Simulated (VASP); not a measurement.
# Sr12O11 (a cell with a defect) in VASP: single point with r2SCAN

Aim: the single point of Sr12O11 (a cell with a defect) with r2SCAN.

All numbers are computed with VASP 6.6.1; they aren't measurements. Logs are shortened: lines on timing, memory, paths and dates and some standing lists are left out, and cuts for length are marked.

## 1. The cell of the first run

The cell holds a defect, 23 atoms: a = 7.298 Å, b = 7.298 Å, c = 10.947 Å, α = 60.00°, β = 60.00°, γ = 60.00°.

## 2. Single point, r2SCAN

Input file POSCAR:

```
Sr12O11
1.0
    0.0000000000      5.1602719490      5.1602719490
    5.1602719490      0.0000000000      5.1602719490
    7.7404079235      7.7404079235      0.0000000000
Sr O
12 11
Direct
    0.2547024484      0.2538195811      0.1614617023
    0.2496568005      0.2488049676      0.5015916917
    0.2371885071      0.2362674976      0.8442770668
    0.2566746512      0.7439043745      0.1666168624
    0.2365453679      0.7665721021      0.4880270440
    0.2340703571      0.7640313355      0.8451596796
    0.7448061077      0.2558250582      0.1666123362
    0.7674339703      0.2357049577      0.4880310702
    0.7649435068      0.2331792442      0.8451621758
    0.7467795669      0.7459203630      0.1716873832
    0.7642959665      0.7634599183      0.4888769129
    0.7518384128      0.7509577810      0.8315844341
    0.0023820294      0.0014593464     -0.0004891161
   -0.0008968290     -0.0017283634      0.3336923033
    0.0007351197     -0.0001004690      0.6665842359
    0.0100722680      0.4983382758     -0.0053058934
   -0.0085534557      0.5014248241      0.3384276981
    0.0006821563      0.4998939153      0.6665746012
    0.4991958155      0.0091787724     -0.0052799712
    0.5022318520     -0.0094086158      0.3384378519
    0.5007273364     -0.0001107417      0.6665824483
    0.4998937164      0.4989875179     -0.0053836745
    0.5016254220      0.5007610961      0.3385857666
```

Input file INCAR.step1:

```
SYSTEM = Sr12O11
ALGO = Normal
EDIFF = 1E-4
ENCUT = 520
GGA = PE
ISMEAR = -1
LASPH = .TRUE.
LCHARG = .FALSE.
LREAL = Auto
LWAVE = .TRUE.
NBANDS = 110
NELECT = 184.0
NELM = 100
PREC = Accurate
SIGMA = 0.01
```

Input file INCAR.step2:

```
SYSTEM = Sr12O11
ALGO = Normal
EDIFF = 1E-6
ENCUT = 520
ISIF = 2
ISMEAR = -1
ISTART = 1
LASPH = .TRUE.
LCHARG = .FALSE.
LMIXTAU = .TRUE.
LREAL = Auto
LWAVE = .FALSE.
METAGGA = R2SCAN
NBANDS = 110
NELECT = 184.0
NELM = 100
PREC = Accurate
SIGMA = 0.01
```

Input file KPOINTS:

```
Automatic mesh
0
Gamma
  2 2 2
  0.5 0.5 0.5
```

Potentials or basis: VASP PAW PBE potentials, release 64 (Sr_sv, O).

Run with:

```bash
$ cat potpaw_PBE.64/Sr_sv/POTCAR potpaw_PBE.64/O/POTCAR > POTCAR
$ cp INCAR.step1 INCAR
$ mpirun -np 1 vasp_std > vasp.out
$ cp INCAR.step2 INCAR
$ mpirun -np 1 vasp_std > vasp.out
```

OUTCAR:

```text
SYSTEM = Sr12O11
   EDIFF = 1E-6
   ENCUT = 520
   ISIF = 2
   ISMEAR = -1
   ISTART = 1
   LASPH = .TRUE.
   LREAL = Auto
   METAGGA = R2SCAN
   NELECT = 184.0
   NELM = 100
   PREC = Accurate

 ion  position               nearest neighbor table
   1  0.255  0.254  0.161-  22 2.53  19 2.55  16 2.55  14 2.64  20 2.65  17 2.65   5 3.57   8 3.57
                             6 3.60   9 3.60   3 3.60   4 3.61   7 3.61  10 3.65  10 3.65   7 3.69
   2  0.250  0.249  0.502-  15 2.57  21 2.57  18 2.57  20 2.60  17 2.60  23 2.60   4 3.64   7 3.64
                             8 3.65   5 3.65  11 3.65  11 3.65   9 3.65   6 3.65   5 3.66   8 3.66
   3  0.237  0.236  0.844-  13 2.42  19 2.52  16 2.52  21 2.60  18 2.60   9 3.45   6 3.45   4 3.56
                             7 3.56   1 3.60  12 3.65  12 3.65   2 3.66   6 3.84   9 3.85   8 3.88
   4  0.257  0.744  0.167-  23 2.60  22 2.60  13 2.61  14 2.61  17 2.62  19 2.62   5 3.53   6 3.53
                             7 3.56  11 3.56   3 3.56  10 3.61   1 3.61   2 3.64  12 3.64   1 3.69
   5  0.237  0.767  0.488-  14 2.42  20 2.54  23 2.54  15 2.59  18 2.60   8 3.42  11 3.45   4 3.53
                             1 3.57  10 3.60   2 3.65  12 3.65   2 3.66  11 3.84   8 3.87   3 3.88
   6  0.234  0.764  0.845-  13 2.42  16 2.54  22 2.54  15 2.59  21 2.60   9 3.42   3 3.45   4 3.53
                            10 3.57   1 3.60  12 3.65   2 3.65  12 3.66   3 3.84   9 3.87  11 3.88
   7  0.745  0.256  0.167-  23 2.60  22 2.60  14 2.61  13 2.61  16 2.62  20 2.62   8 3.53   9 3.53
                             4 3.56  11 3.56   3 3.56  10 3.61   1 3.61   2 3.64  12 3.64   1 3.69
   8  0.767  0.236  0.488-  14 2.42  17 2.54  23 2.54  15 2.59  21 2.60   5 3.42  11 3.45   7 3.53
                             1 3.57  10 3.60   2 3.65  12 3.65   2 3.66  11 3.84   5 3.87   3 3.88
   9  0.765  0.233  0.845-  13 2.42  19 2.54  22 2.54  15 2.59  18 2.60   6 3.42   3 3.45   7 3.53
[... 4 lines left out ...]
                             4 3.56  10 3.60   2 3.65   2 3.65  12 3.66   8 3.84   5 3.84   6 3.88
  12  0.752  0.751  0.832-  15 2.57  18 2.57  21 2.57  16 2.60  19 2.60  22 2.60   7 3.64   4 3.64
                             6 3.65   9 3.65   3 3.65   3 3.65   5 3.65   8 3.65   9 3.66   6 3.66
  13  0.002  0.001  1.000-   6 2.42   9 2.42   3 2.42   4 2.61   7 2.61  10 2.64
  14  0.999  0.998  0.334-   8 2.42   5 2.42  11 2.42   7 2.61   4 2.61   1 2.64
  15  0.001  1.000  0.667-   2 2.57  12 2.57   8 2.59   9 2.59   5 2.59   6 2.59
  16  0.010  0.498  0.995-   3 2.52   6 2.54   1 2.55  12 2.60   7 2.62  10 2.65
  17  0.991  0.501  0.338-  11 2.52   8 2.54  10 2.55   2 2.60   4 2.62   1 2.65
  18  0.001  0.500  0.667-   2 2.57  12 2.57   9 2.60   5 2.60  11 2.60   3 2.60
  19  0.499  0.009  0.995-   3 2.52   9 2.54   1 2.55  12 2.60   4 2.62  10 2.65
  20  0.502  0.991  0.338-  11 2.52   5 2.54  10 2.55   2 2.60   7 2.62   1 2.65
  21  0.501  1.000  0.667-   2 2.57  12 2.57   6 2.60   8 2.60   3 2.60  11 2.60
  22  0.500  0.499  0.995-   1 2.53   9 2.54   6 2.54   7 2.60   4 2.60  12 2.60
  23  0.502  0.501  0.339-  10 2.53   5 2.54   8 2.54   7 2.60   4 2.60   2 2.60

  LATTYP: Found a face centered orthorhombic cell.
 ALAT       =     7.2977265758
 B/A-ratio  =     1.7320508076
 C/A-ratio  =     2.4494897428

  Lattice vectors:

 A1 = (   7.7404079235,   7.7404079235,   0.0000000000)
 A2 = (   2.5801359745,   7.7404079235,  -5.1602719490)
 A3 = (   0.0000000000,   5.1602719490,   5.1602719490)

Analysis of symmetry for initial positions (statically):
=====================================================================
 Subroutine PRICEL returns:
 Original cell was already a primitive cell.

 Routine SETGRP: Setting up the symmetry group for a
 face centered orthorhombic supercell.

 Subroutine GETGRP returns: Found  1 space group operations
 (whereof  1 operations were pure point group operations)
 out of a pool of  8 trial point group operations.

The static configuration has the point symmetry C_1 .

Analysis of symmetry for dynamics (positions and initial velocities):
=====================================================================
 Subroutine PRICEL returns:
 Original cell was already a primitive cell.

 Routine SETGRP: Setting up the symmetry group for a
 face centered orthorhombic supercell.

 Subroutine GETGRP returns: Found  1 space group operations
 (whereof  1 operations were pure point group operations)
 out of a pool of  8 trial point group operations.

The dynamic configuration has the point symmetry C_1 .

 Subroutine INISYM returns: Found  1 space group operations
 (whereof  1 operations are pure point group operations),
 and found     1 'primitive' translations

----------------------------------------------------------------------------------------

                                     Primitive cell

  volume of cell :     412.2295

[... 66 lines left out ...]

 Generating k-lattice:

  Cartesian coordinates                     Fractional coordinates (reciprocal lattice)
    -0.048447059  0.048447059  0.048447059     0.500000000  0.000000000  0.000000000
     0.048447059 -0.048447059  0.048447059     0.000000000  0.500000000  0.000000000
     0.032298039  0.032298039 -0.032298039     0.000000000  0.000000000  0.500000000

  Length of vectors
     0.083912768  0.083912768  0.055941845

  Shift w.r.t. Gamma in fractional coordinates (k-lattice)
     0.500000000  0.500000000  0.500000000

 Subroutine IBZKPT returns following result:
 ===========================================

 Found      4 irreducible k-points:

 Following reciprocal coordinates:
            Coordinates               Weight
  0.250000  0.250000  0.250000      2.000000
 -0.250000  0.250000  0.250000      2.000000
 -0.250000  0.250000 -0.250000      2.000000
 -0.250000 -0.250000  0.250000      2.000000
   k-points           NKPTS =      4   k-points in BZ     NKDIM =      4   number of bands    NBANDS=    110
   number of dos      NEDOS =    301   number of ions     NIONS =     23
   total plane-waves  NPLWV = 244944
   dimension x,y,z NGX =    54 NGY =   54 NGZ =   84
   dimension x,y,z NGXF=   108 NGYF=  108 NGZF=  168
   ions per type =              12  11
   NGX,Y,Z   is equivalent  to a cutoff of  12.30, 12.30, 12.76 a.u.
   NGXF,Y,Z  is equivalent  to a cutoff of  24.60, 24.60, 25.51 a.u.
 SYSTEM =  Sr12O11
   PREC   = accura    normal or accurate (medium, high low for compatibility)
   ISTART =      1    job   : 0-new  1-cont  2-samecut
   ICHARG =      0    charge: 1-file 2-atom 10-const
   ISPIN  =      1    spin polarized calculation?
   LNONCOLLINEAR =      F non collinear calculations
   LSORBIT =      F    spin-orbit coupling
   LASPH  =      T    aspherical Exc in radial PAW
   ENCUT  =  520.0 eV  38.22 Ry    6.18 a.u.  13.57 13.57 20.35*2*pi/ulx,y,z
   NELM   =    100;   NELMIN=  2; NELMDL=  0     # of ELM steps
   EDIFF  = 0.1E-05   stopping-criterion for ELM
   LREAL  =      T    real-space projection
   EDIFFG = 0.1E-04   stopping-criterion for IOM
   NSW    =      0    number of steps for IOM
   IBRION =     -1    ionic relax: 0-MD 1-quasi-New 2-CG
   NFREE  =      0    steps in history (QN), initial steepest desc. (CG)
   ISIF   =      2    stress and relaxation
   ISYM   =      2    0-nonsym 1-usesym 2-fastsym
   POTIM  = 0.5000    time-step for ionic-motion
   TEBEG  =    0.0;   TEEND  =   0.0 temperature during run
   PSTRESS=    0.0 pullay stress
   NELECT =     184.0000    total number of electrons
   NUPDOWN=      -1.0000    fix difference up-down
   EMIN   =  10.00;   EMAX   =-10.00  energy-range for DOS
   EFERMI =   0.00;   METHOD = LEGACY
   ISMEAR =    -1;   SIGMA  =   0.01  broadening in eV -4-tet -1-fermi 0-gaus
   EFERMI_NEDOS =   21; number of points for ismear=-14 and -15
   IALGO  =     38    algorithm
   IMIX   =      4    mixing-type and parameters
     AMIX     =   0.40;   BMIX     =  1.00
     AMIX_MAG =   1.60;   BMIX_MAG =  1.00
  volume/ion in A,a.u.               =      17.92       120.95
  Fermi-wavevector in a.u.,A,eV,Ry     =   1.251126  2.364286 21.297425  1.565317
  Thomas-Fermi vector in A             =   2.385088
   LORBIT       =      0    0 simple, 1 ext, 2 COOP (PROOUT), +10 PAW based schemes
   METAGGA = R2SCAN    functional components
   LHFCALC =     F    Hartree Fock is set to
   AEXX    =    0.0000 exact exchange contribution
   IVDW    =     0    specifies the selected vdW correction
   LEPSILON=     F    determine dielectric tensor
   LRPA    =     F    only Hartree local field effects (RPA)
 non-spin polarized calculation
  energy-cutoff  :      520.00
  volume of cell :      412.23
 maximum number of plane-waves:     11132
 NGX is ok and might be reduce to    54
   NGX = 27   NGY = 27   NGZ = 41

 number of electron     184.0000027 magnetization

 Free energy of the ion-electron system (eV)
  ---------------------------------------------------
  ext. energy  EPLUGINS =         0.00000000
  ---------------------------------------------------
  free energy    TOTEN  =      -319.35442873 eV

  energy without entropy =     -319.35442873  energy(sigma->0) =     -319.35442873

 E-fermi :   1.6976     XC(G=0): -10.2467

 val. band max:        1.4065805520   @ k =   0.2500   0.2500   0.2500
 cond. band min:       3.5364847338   @ k =   0.2500   0.2500   0.2500
 fundamental gap:      2.1299041818
 Fermi energy:         1.6975705874

 k-point     1 :       0.2500    0.2500    0.2500
  band No.  band energies     occupation
      1     -32.3743      2.00000
      2     -32.3520      2.00000
      3     -32.3015      2.00000
      4     -32.2920      2.00000
      5     -32.2529      2.00000
      6     -32.2479      2.00000
[... 417 lines left out ...]
    103       7.6998      0.00000
    104       7.8490      0.00000
 [bands above 104 left out]

------------------------ aborting loop because EDIFF is reached ----------------------------------------

  FORCE on cell =-STRESS in cart. coord.  units (eV):
  Direction    XX          YY          ZZ          XY          YZ          ZX
  --------------------------------------------------------------------------------------
  -------------------------------------------------------------------------------------
  Total       -6.4541834     -6.4576969     -7.1078006     -0.3082175      0.2035898      0.2068265
  in kB      -25.0849280    -25.0985838    -27.6252868     -1.1979230      0.7912752      0.8038549
  external PRESSURE =     -25.9362662 kB  Pullay stress =       0.0000000 kB

 VOLUME and BASIS-vectors are now :
 -----------------------------------------------------------------------------
  energy-cutoff  :      520.00
  volume of cell :      412.23
      direct lattice vectors                 reciprocal lattice vectors
     0.000000000  5.160271949  5.160271949    -0.096894118  0.096894118  0.096894118
     5.160271949  0.000000000  5.160271949     0.096894118 -0.096894118  0.096894118
     7.740407924  7.740407924  0.000000000     0.064596079  0.064596079 -0.064596079

 POSITION                                       TOTAL-FORCE (eV/Angst)
 -----------------------------------------------------------------------------------
      2.55956      2.56411      2.62411         0.001936      0.002034     -0.010081
      5.16643      5.17082      2.57220         0.001143     -0.000051      0.000664
      7.75425      7.75901      2.44316        -0.003960     -0.004877     -0.000582
      5.12843      2.61419      5.16326         0.006142     -0.007888      0.000962
      7.73325      4.99817      5.17636        -0.008702      0.082097     -0.003107
     10.48449      7.74975      5.15048        -0.081824      0.009325      0.003910
[... 15 lines left out ...]
     10.27365     10.27832      5.15450         0.025740      0.025864      0.016565
      5.20486      5.20932      5.17259        -0.026441     -0.025067     -0.019514
 -----------------------------------------------------------------------------------
    total drift:                               -0.001617      0.001663     -0.005415

  FREE ENERGIE OF THE ION-ELECTRON SYSTEM (eV)
  ---------------------------------------------------
  free  energy   TOTEN  =      -319.3544287322 eV

  energy  without entropy=     -319.3544287322  energy(sigma->0) =     -319.35442873
```

Run time: 16 min. Hardware: 1 thread of Intel Xeon 6975P-C (Granite Rapids), shared host; peak memory 0.64 GiB.

Results:

- Free energy: -319.3544 eV
- Largest force: 0.083 eV/Å

Forces in eV/Å, atoms in the order of the input:
```
Sr   0.002  0.002 -0.010
Sr   0.001  0.000  0.001
Sr  -0.004 -0.005 -0.001
Sr   0.006 -0.008  0.001
Sr  -0.009  0.082 -0.003
Sr  -0.082  0.009  0.004
Sr  -0.009  0.006  0.000
Sr   0.082 -0.009 -0.003
Sr   0.010 -0.083  0.003
Sr  -0.001 -0.002  0.012
Sr   0.005  0.005  0.001
Sr  -0.001 -0.002  0.000
O    0.018  0.018 -0.029
O   -0.019 -0.018  0.030
O   -0.001  0.001 -0.001
O    0.006 -0.005  0.007
O   -0.004  0.004 -0.007
O   -0.001  0.001 -0.001
O   -0.005  0.006  0.007
O    0.006 -0.004 -0.006
O   -0.001  0.000 -0.001
O    0.026  0.026  0.017
O   -0.026 -0.025 -0.020
```

Caveat: the cell carries a net charge on a neutralising background, which shifts energy and pressure; the cell is charged against a uniform background, so pressure and absolute levels hang on convention; the PAW data sets were made with another functional, which shifts forces and pressure a little.
